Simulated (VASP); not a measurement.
# NbSiPt (Pnma) in VASP: single point with r2SCAN

Aim: the single point of NbSiPt with r2SCAN.

Program: VASP 6.6.1. These are calculated values, not measurements. Logs are shortened: lines on timing, memory, paths and dates and some standing lists are left out, and cuts for length are marked.

**1. The cell of the first run**

The structure is orthorhombic, space group Pnma (No. 62). Conventional cell: a = 6.512 Å, b = 3.877 Å, c = 7.472 Å, α = 90.00°, β = 90.00°, γ = 90.00°. Nb (site symmetry m) has 5 Si at 2.75 to 2.78 Å and 6 Pt at 2.97 to 3.06 Å and 4 Nb at 3.20 to 3.48 Å within 3.6 Å. Pt (site symmetry m) has 4 Si at 2.41 to 2.52 Å and 2 Pt at 2.92 Å and 6 Nb at 2.97 to 3.06 Å within 3.2 Å. Si (site symmetry m) has 4 Pt at 2.41 to 2.52 Å and 5 Nb at 2.75 to 2.78 Å within 3.2 Å.

**2. Single point, r2SCAN**

Contents of POSCAR:

```
NbSiPt
1.0
    6.5119180000      0.0000000000      0.0000000000
    0.0000000000      3.8770850000      0.0000000000
    0.0000000000      0.0000000000      7.4717930000
Nb Pt Si
4 4 4
Direct
    0.0264000000      0.2500000000      0.1687000000
    0.4736000000      0.7500000000      0.6687000000
    0.5264000000      0.2500000000      0.3313000000
    0.9736000000      0.7500000000      0.8313000000
    0.1506000000      0.2500000000      0.5637000000
    0.3494000000      0.7500000000      0.0637000000
    0.6506000000      0.2500000000      0.9363000000
    0.8494000000      0.7500000000      0.4363000000
    0.7706000000      0.2500000000      0.6308000000
    0.7294000000      0.7500000000      0.1308000000
    0.2706000000      0.2500000000      0.8692000000
    0.2294000000      0.7500000000      0.3692000000
```

Contents of INCAR.step1:

```
SYSTEM = NbSiPt
PREC     = Accurate       ! precision mode
ENCUT    = 520            ! plane-wave cutoff, eV
ISMEAR   = -1             ! smearing method
SIGMA    = 0.0599         ! smearing width, eV
LREAL    = .False.        ! projectors in reciprocal space
LASPH    = .True.         ! aspherical terms in the spheres
NELM     = 80             ! most SCF steps
NBANDS   = 66             ! bands
GGA      = PE             ! functional
ALGO     = Normal         ! electronic algorithm
EDIFF    = 1E-4           ! SCF threshold, eV
LWAVE    = .True.         ! write WAVECAR
LCHARG   = .False.        ! write CHGCAR
```

Contents of INCAR.step2:

```
SYSTEM = NbSiPt
PREC     = Accurate       ! precision mode
ENCUT    = 520            ! plane-wave cutoff, eV
EDIFF    = 1E-6           ! SCF threshold, eV
ISMEAR   = -1             ! smearing method
SIGMA    = 0.0599         ! smearing width, eV
LREAL    = .False.        ! projectors in reciprocal space
LASPH    = .True.         ! aspherical terms in the spheres
NELM     = 80             ! most SCF steps
ALGO     = Normal         ! electronic algorithm
ISIF     = 2              ! what is computed and relaxed
LWAVE    = .False.        ! write WAVECAR
LCHARG   = .False.        ! write CHGCAR
METAGGA  = R2SCAN         ! meta-GGA
LMIXTAU  = .True.       
NBANDS   = 66             ! bands
ISTART   = 1
```

Contents of KPOINTS:

```
Automatic mesh
0
Gamma
  5 9 5
  0 0 0
```

Potentials or basis: VASP PAW PBE potentials, release 64 (Nb_sv, Pt, Si).

Command:

```console
cat potpaw_PBE.64/Nb_sv/POTCAR potpaw_PBE.64/Pt/POTCAR potpaw_PBE.64/Si/POTCAR > POTCAR
cp INCAR.step1 INCAR
mpirun -np 1 vasp_std > vasp.out
cp INCAR.step2 INCAR
mpirun -np 1 vasp_std > vasp.out
```

OUTCAR:

```text
SYSTEM = NbSiPt
   PREC = Accurate
   ENCUT = 520
   EDIFF = 1E-6
   ISMEAR = -1
   LREAL = .False.
   LASPH = .True.
   NELM = 80
   ISIF = 2
   METAGGA = R2SCAN
   ISTART = 1

 ion  position               nearest neighbor table
   1  0.026  0.250  0.169-  11 2.75  10 2.75  10 2.75  12 2.78  12 2.78   6 2.97   6 2.97   7 3.00
                             8 3.01   8 3.01   5 3.06
   2  0.474  0.750  0.669-  12 2.75   9 2.75   9 2.75  11 2.78  11 2.78   5 2.97   5 2.97   8 3.00
                             7 3.01   7 3.01   6 3.06
   3  0.526  0.250  0.331-   9 2.75  12 2.75  12 2.75  10 2.78  10 2.78   8 2.97   8 2.97   5 3.00
                             6 3.01   6 3.01   7 3.06
   4  0.974  0.750  0.831-  10 2.75  11 2.75  11 2.75   9 2.78   9 2.78   7 2.97   7 2.97   6 3.00
                             5 3.01   5 3.01   8 3.06
   5  0.151  0.250  0.564-  11 2.41  12 2.48  12 2.48   9 2.52   8 2.92   8 2.92   2 2.97   2 2.97
                             3 3.00   4 3.01   4 3.01   1 3.06
   6  0.349  0.750  0.064-  12 2.41  11 2.48  11 2.48  10 2.52   7 2.92   7 2.92   1 2.97   1 2.97
                             4 3.00   3 3.01   3 3.01   2 3.06
   7  0.651  0.250  0.936-   9 2.41  10 2.48  10 2.48  11 2.52   6 2.92   6 2.92   4 2.97   4 2.97
                             1 3.00   2 3.01   2 3.01   3 3.06
   8  0.849  0.750  0.436-  10 2.41   9 2.48   9 2.48  12 2.52   5 2.92   5 2.92   3 2.97   3 2.97
                             2 3.00   1 3.01   1 3.01   4 3.06
   9  0.771  0.250  0.631-   7 2.41   8 2.48   8 2.48   5 2.52   3 2.75   2 2.75   2 2.75   4 2.78
                             4 2.78
  10  0.729  0.750  0.131-   8 2.41   7 2.48   7 2.48   6 2.52   4 2.75   1 2.75   1 2.75   3 2.78
                             3 2.78
  11  0.271  0.250  0.869-   5 2.41   6 2.48   6 2.48   7 2.52   1 2.75   4 2.75   4 2.75   2 2.78
                             2 2.78
  12  0.229  0.750  0.369-   6 2.41   5 2.48   5 2.48   8 2.52   2 2.75   3 2.75   3 2.75   1 2.78
                             1 2.78

  LATTYP: Found a simple orthorhombic cell.
 ALAT       =     3.8770850000
 B/A-ratio  =     1.6795912393
 C/A-ratio  =     1.9271677046

  Lattice vectors:

 A1 = (   0.0000000000,  -3.8770850000,   0.0000000000)
 A2 = (   6.5119180000,   0.0000000000,   0.0000000000)
 A3 = (   0.0000000000,   0.0000000000,   7.4717930000)

Analysis of symmetry for initial positions (statically):
=====================================================================
 Subroutine PRICEL returns:
 Original cell was already a primitive cell.

 Routine SETGRP: Setting up the symmetry group for a
 simple orthorhombic supercell.

 Subroutine GETGRP returns: Found  8 space group operations
 (whereof  2 operations were pure point group operations)
 out of a pool of  8 trial point group operations.

The static configuration has the point symmetry S_2 .
 The point group associated with its full space group is D_2h.

Analysis of symmetry for dynamics (positions and initial velocities):
=====================================================================
 Subroutine PRICEL returns:
 Original cell was already a primitive cell.

 Routine SETGRP: Setting up the symmetry group for a
 simple orthorhombic supercell.

 Subroutine GETGRP returns: Found  8 space group operations
 (whereof  2 operations were pure point group operations)
 out of a pool of  8 trial point group operations.

The dynamic configuration has the point symmetry S_2 .
 The point group associated with its full space group is D_2h.

 Subroutine INISYM returns: Found  8 space group operations
 (whereof  2 operations are pure point group operations),
 and found     1 'primitive' translations

----------------------------------------------------------------------------------------

                                     Primitive cell

  volume of cell :     188.6423

  direct lattice vectors                    reciprocal lattice vectors
     6.511918000  0.000000000  0.000000000     0.153564587  0.000000000  0.000000000
     0.000000000  3.877085000  0.000000000     0.000000000  0.257925735  0.000000000
     0.000000000  0.000000000  7.471793000     0.000000000  0.000000000  0.133836684

  length of vectors
     6.511918000  3.877085000  7.471793000     0.153564587  0.257925735  0.133836684

  position of ions in fractional coordinates (direct lattice)
     0.026400000  0.250000000  0.168700000
     0.473600000  0.750000000  0.668700000
     0.526400000  0.250000000  0.331300000
     0.973600000  0.750000000  0.831300000
     0.150600000  0.250000000  0.563700000
     0.349400000  0.750000000  0.063700000
     0.650600000  0.250000000  0.936300000
     0.849400000  0.750000000  0.436300000
     0.770600000  0.250000000  0.630800000
     0.729400000  0.750000000  0.130800000
     0.270600000  0.250000000  0.869200000
     0.229400000  0.750000000  0.369200000

  ion indices of the primitive-cell ions
   primitive index   ion index
                 1           1
                 2           2
                 3           3
                 4           4
                 5           5
                 6           6
                 7           7
                 8           8
                 9           9
                10          10
                11          11
                12          12

----------------------------------------------------------------------------------------

 KPOINTS: Automatic mesh

Automatic generation of k-mesh.
 Grid dimensions read from file:
 generate k-points for:    5    9    5

 Generating k-lattice:

  Cartesian coordinates                     Fractional coordinates (reciprocal lattice)
     0.030712917  0.000000000  0.000000000     0.200000000  0.000000000  0.000000000
     0.000000000  0.028658415  0.000000000     0.000000000  0.111111111  0.000000000
     0.000000000  0.000000000  0.026767337     0.000000000  0.000000000  0.200000000

  Length of vectors
     0.030712917  0.028658415  0.026767337

  Shift w.r.t. Gamma in fractional coordinates (k-lattice)
     0.000000000  0.000000000  0.000000000

 Subroutine IBZKPT returns following result:
 ===========================================

 Found     45 irreducible k-points:

 Following reciprocal coordinates:
            Coordinates               Weight
  0.000000  0.000000  0.000000      1.000000
  0.200000  0.000000  0.000000      2.000000
  0.400000  0.000000  0.000000      2.000000
  0.000000  0.111111  0.000000      2.000000
  0.200000  0.111111  0.000000      4.000000
  0.400000  0.111111  0.000000      4.000000
[... 16 lines left out ...]
  0.200000  0.222222  0.200000      8.000000
  0.400000  0.222222  0.200000      8.000000
 [... further k-points ...]
   k-points           NKPTS =     45   k-points in BZ     NKDIM =     45   number of bands    NBANDS=     66
   number of dos      NEDOS =    301   number of ions     NIONS =     12
   total plane-waves  NPLWV =  80640
   dimension x,y,z NGX =    48 NGY =   30 NGZ =   56
   dimension x,y,z NGXF=    96 NGYF=   60 NGZF=  112
   ions per type =               4   4   4
   NGX,Y,Z   is equivalent  to a cutoff of  12.25, 12.86, 12.46 a.u.
   NGXF,Y,Z  is equivalent  to a cutoff of  24.51, 25.73, 24.92 a.u.
 SYSTEM =  NbSiPt
   PREC   = accura    normal or accurate (medium, high low for compatibility)
   ISTART =      1    job   : 0-new  1-cont  2-samecut
   ICHARG =      0    charge: 1-file 2-atom 10-const
   ISPIN  =      1    spin polarized calculation?
   LNONCOLLINEAR =      F non collinear calculations
   LSORBIT =      F    spin-orbit coupling
   LASPH  =      T    aspherical Exc in radial PAW
   ENCUT  =  520.0 eV  38.22 Ry    6.18 a.u.  12.11  7.21 13.89*2*pi/ulx,y,z
   NELM   =     80;   NELMIN=  2; NELMDL=  0     # of ELM steps
   EDIFF  = 0.1E-05   stopping-criterion for ELM
   LREAL  =      F    real-space projection
   EDIFFG = 0.1E-04   stopping-criterion for IOM
   NSW    =      0    number of steps for IOM
   IBRION =     -1    ionic relax: 0-MD 1-quasi-New 2-CG
   NFREE  =      0    steps in history (QN), initial steepest desc. (CG)
   ISIF   =      2    stress and relaxation
   ISYM   =      2    0-nonsym 1-usesym 2-fastsym
   POTIM  = 0.5000    time-step for ionic-motion
   TEBEG  =    0.0;   TEEND  =   0.0 temperature during run
   PSTRESS=    0.0 pullay stress
   NELECT =     108.0000    total number of electrons
   NUPDOWN=      -1.0000    fix difference up-down
   EMIN   =  10.00;   EMAX   =-10.00  energy-range for DOS
   EFERMI =   0.00;   METHOD = LEGACY
   ISMEAR =    -1;   SIGMA  =   0.06  broadening in eV -4-tet -1-fermi 0-gaus
   EFERMI_NEDOS =   21; number of points for ismear=-14 and -15
   IALGO  =     38    algorithm
   IMIX   =      4    mixing-type and parameters
     AMIX     =   0.40;   BMIX     =  1.00
     AMIX_MAG =   1.60;   BMIX_MAG =  1.00
  volume/ion in A,a.u.               =      15.72       106.09
  Fermi-wavevector in a.u.,A,eV,Ry     =   1.359366  2.568829 25.141877  1.847876
  Thomas-Fermi vector in A             =   2.486120
   LORBIT       =      0    0 simple, 1 ext, 2 COOP (PROOUT), +10 PAW based schemes
   METAGGA = R2SCAN    functional components
   LHFCALC =     F    Hartree Fock is set to
   AEXX    =    0.0000 exact exchange contribution
   IVDW    =     0    specifies the selected vdW correction
   LEPSILON=     F    determine dielectric tensor
   LRPA    =     F    only Hartree local field effects (RPA)
 non-spin polarized calculation
  energy-cutoff  :      520.00
  volume of cell :      188.64
 maximum number of plane-waves:      5103
   NGX = 25   NGY = 15   NGZ = 27

 number of electron     108.0000009 magnetization

 Free energy of the ion-electron system (eV)
  ---------------------------------------------------
  ext. energy  EPLUGINS =         0.00000000
  ---------------------------------------------------
  free energy    TOTEN  =      -350.63314568 eV

  energy without entropy =     -350.55788774  energy(sigma->0) =     -350.59551671

 E-fermi :  11.5462     XC(G=0): -13.4559

 val. band max:       11.5280013929   @ k =   0.2000   0.4444   0.4000
 cond. band min:      11.5497624967   @ k =   0.2000   0.0000   0.4000
 fundamental gap:      0.0217611038
 Fermi energy:        11.5462457632

 k-point     1 :       0.0000    0.0000    0.0000
  band No.  band energies     occupation
      1     -45.8430      2.00000
      2     -45.8320      2.00000
      3     -45.8124      2.00000
      4     -45.8019      2.00000
      5     -21.2740      2.00000
      6     -21.2719      2.00000
[... 58 lines left out ...]
     65      14.4446      0.00000
     66      14.4715      0.00000

 k-point     2 :       0.2000    0.0000    0.0000
  band No.  band energies     occupation
      1     -45.8420      2.00000
      2     -45.8330      2.00000
      3     -45.8114      2.00000
      4     -45.8029      2.00000
      5     -21.2849      2.00000
      6     -21.2745      2.00000
[... 1576 lines left out ...]
     65      14.5060      0.00000
     66      14.6685      0.00000

 [... further k-points ...]
[... 5 lines left out ...]
  --------------------------------------------------------------------------------------
  -------------------------------------------------------------------------------------
  Total       -8.3965114     -9.0763272     -9.5494721      0.0000000      0.0000000      0.0000000
  in kB      -71.3132758    -77.0870897    -81.1056055      0.0000000      0.0000000      0.0000000
  external PRESSURE =     -76.5019903 kB  Pullay stress =       0.0000000 kB

 VOLUME and BASIS-vectors are now :
 -----------------------------------------------------------------------------
  energy-cutoff  :      520.00
  volume of cell :      188.64
      direct lattice vectors                 reciprocal lattice vectors
     6.511918000  0.000000000  0.000000000     0.153564587  0.000000000  0.000000000
     0.000000000  3.877085000  0.000000000     0.000000000  0.257925735  0.000000000
     0.000000000  0.000000000  7.471793000     0.000000000  0.000000000  0.133836684

 POSITION                                       TOTAL-FORCE (eV/Angst)
 -----------------------------------------------------------------------------------
      0.17191      0.96927      1.26049         0.087956      0.000000     -0.514084
      3.08404      2.90781      4.99639        -0.087956     -0.000000     -0.514084
      3.42787      0.96927      2.47541         0.087956     -0.000000      0.514084
      6.34000      2.90781      6.21130        -0.087956     -0.000000      0.514084
      0.98069      0.96927      4.21185         0.209148      0.000000     -0.043840
      2.27526      2.90781      0.47595        -0.209148      0.000000     -0.043840
      4.23665      0.96927      6.99584         0.209148      0.000000      0.043840
      5.53122      2.90781      3.25994        -0.209148      0.000000      0.043840
      5.01808      0.96927      4.71321        -0.119206      0.000000     -0.463151
      4.74979      2.90781      0.97731         0.119206      0.000000     -0.463151
      1.76213      0.96927      6.49448        -0.119206      0.000000      0.463151
      1.49383      2.90781      2.75859         0.119206      0.000000      0.463151
 -----------------------------------------------------------------------------------
    total drift:                               -0.000000      0.000000     -0.000000

  FREE ENERGIE OF THE ION-ELECTRON SYSTEM (eV)
  ---------------------------------------------------
  free  energy   TOTEN  =      -350.6331456795 eV

  energy  without entropy=     -350.5578877390  energy(sigma->0) =     -350.59551671
```

It took 33 min on 1 thread of Oxide Virtual Turin-like, shared host; peak memory 0.57 GiB.

What came out:

```
Free energy            : -350.6331 eV
Pressure               : -7.7 GPa
Largest force          : 0.522 eV/Å
Band gap on the k mesh : zero (bands 54 and 55 overlap by 0.51 eV)
```

Forces on the atoms (eV/Å):
```
Nb   0.088  0.000 -0.514
Nb  -0.088  0.000 -0.514
Nb   0.088  0.000  0.514
Nb  -0.088  0.000  0.514
Pt   0.209  0.000 -0.044
Pt  -0.209  0.000 -0.044
Pt   0.209  0.000  0.044
Pt  -0.209  0.000  0.044
Si  -0.119  0.000 -0.463
Si   0.119  0.000 -0.463
Si  -0.119  0.000  0.463
Si   0.119  0.000  0.463
```

Caveat: the cell stands under tension; the PAW data sets were made with another functional, which shifts forces and pressure a little; spin-orbit coupling is left out, which moves the levels of the heavy elements.
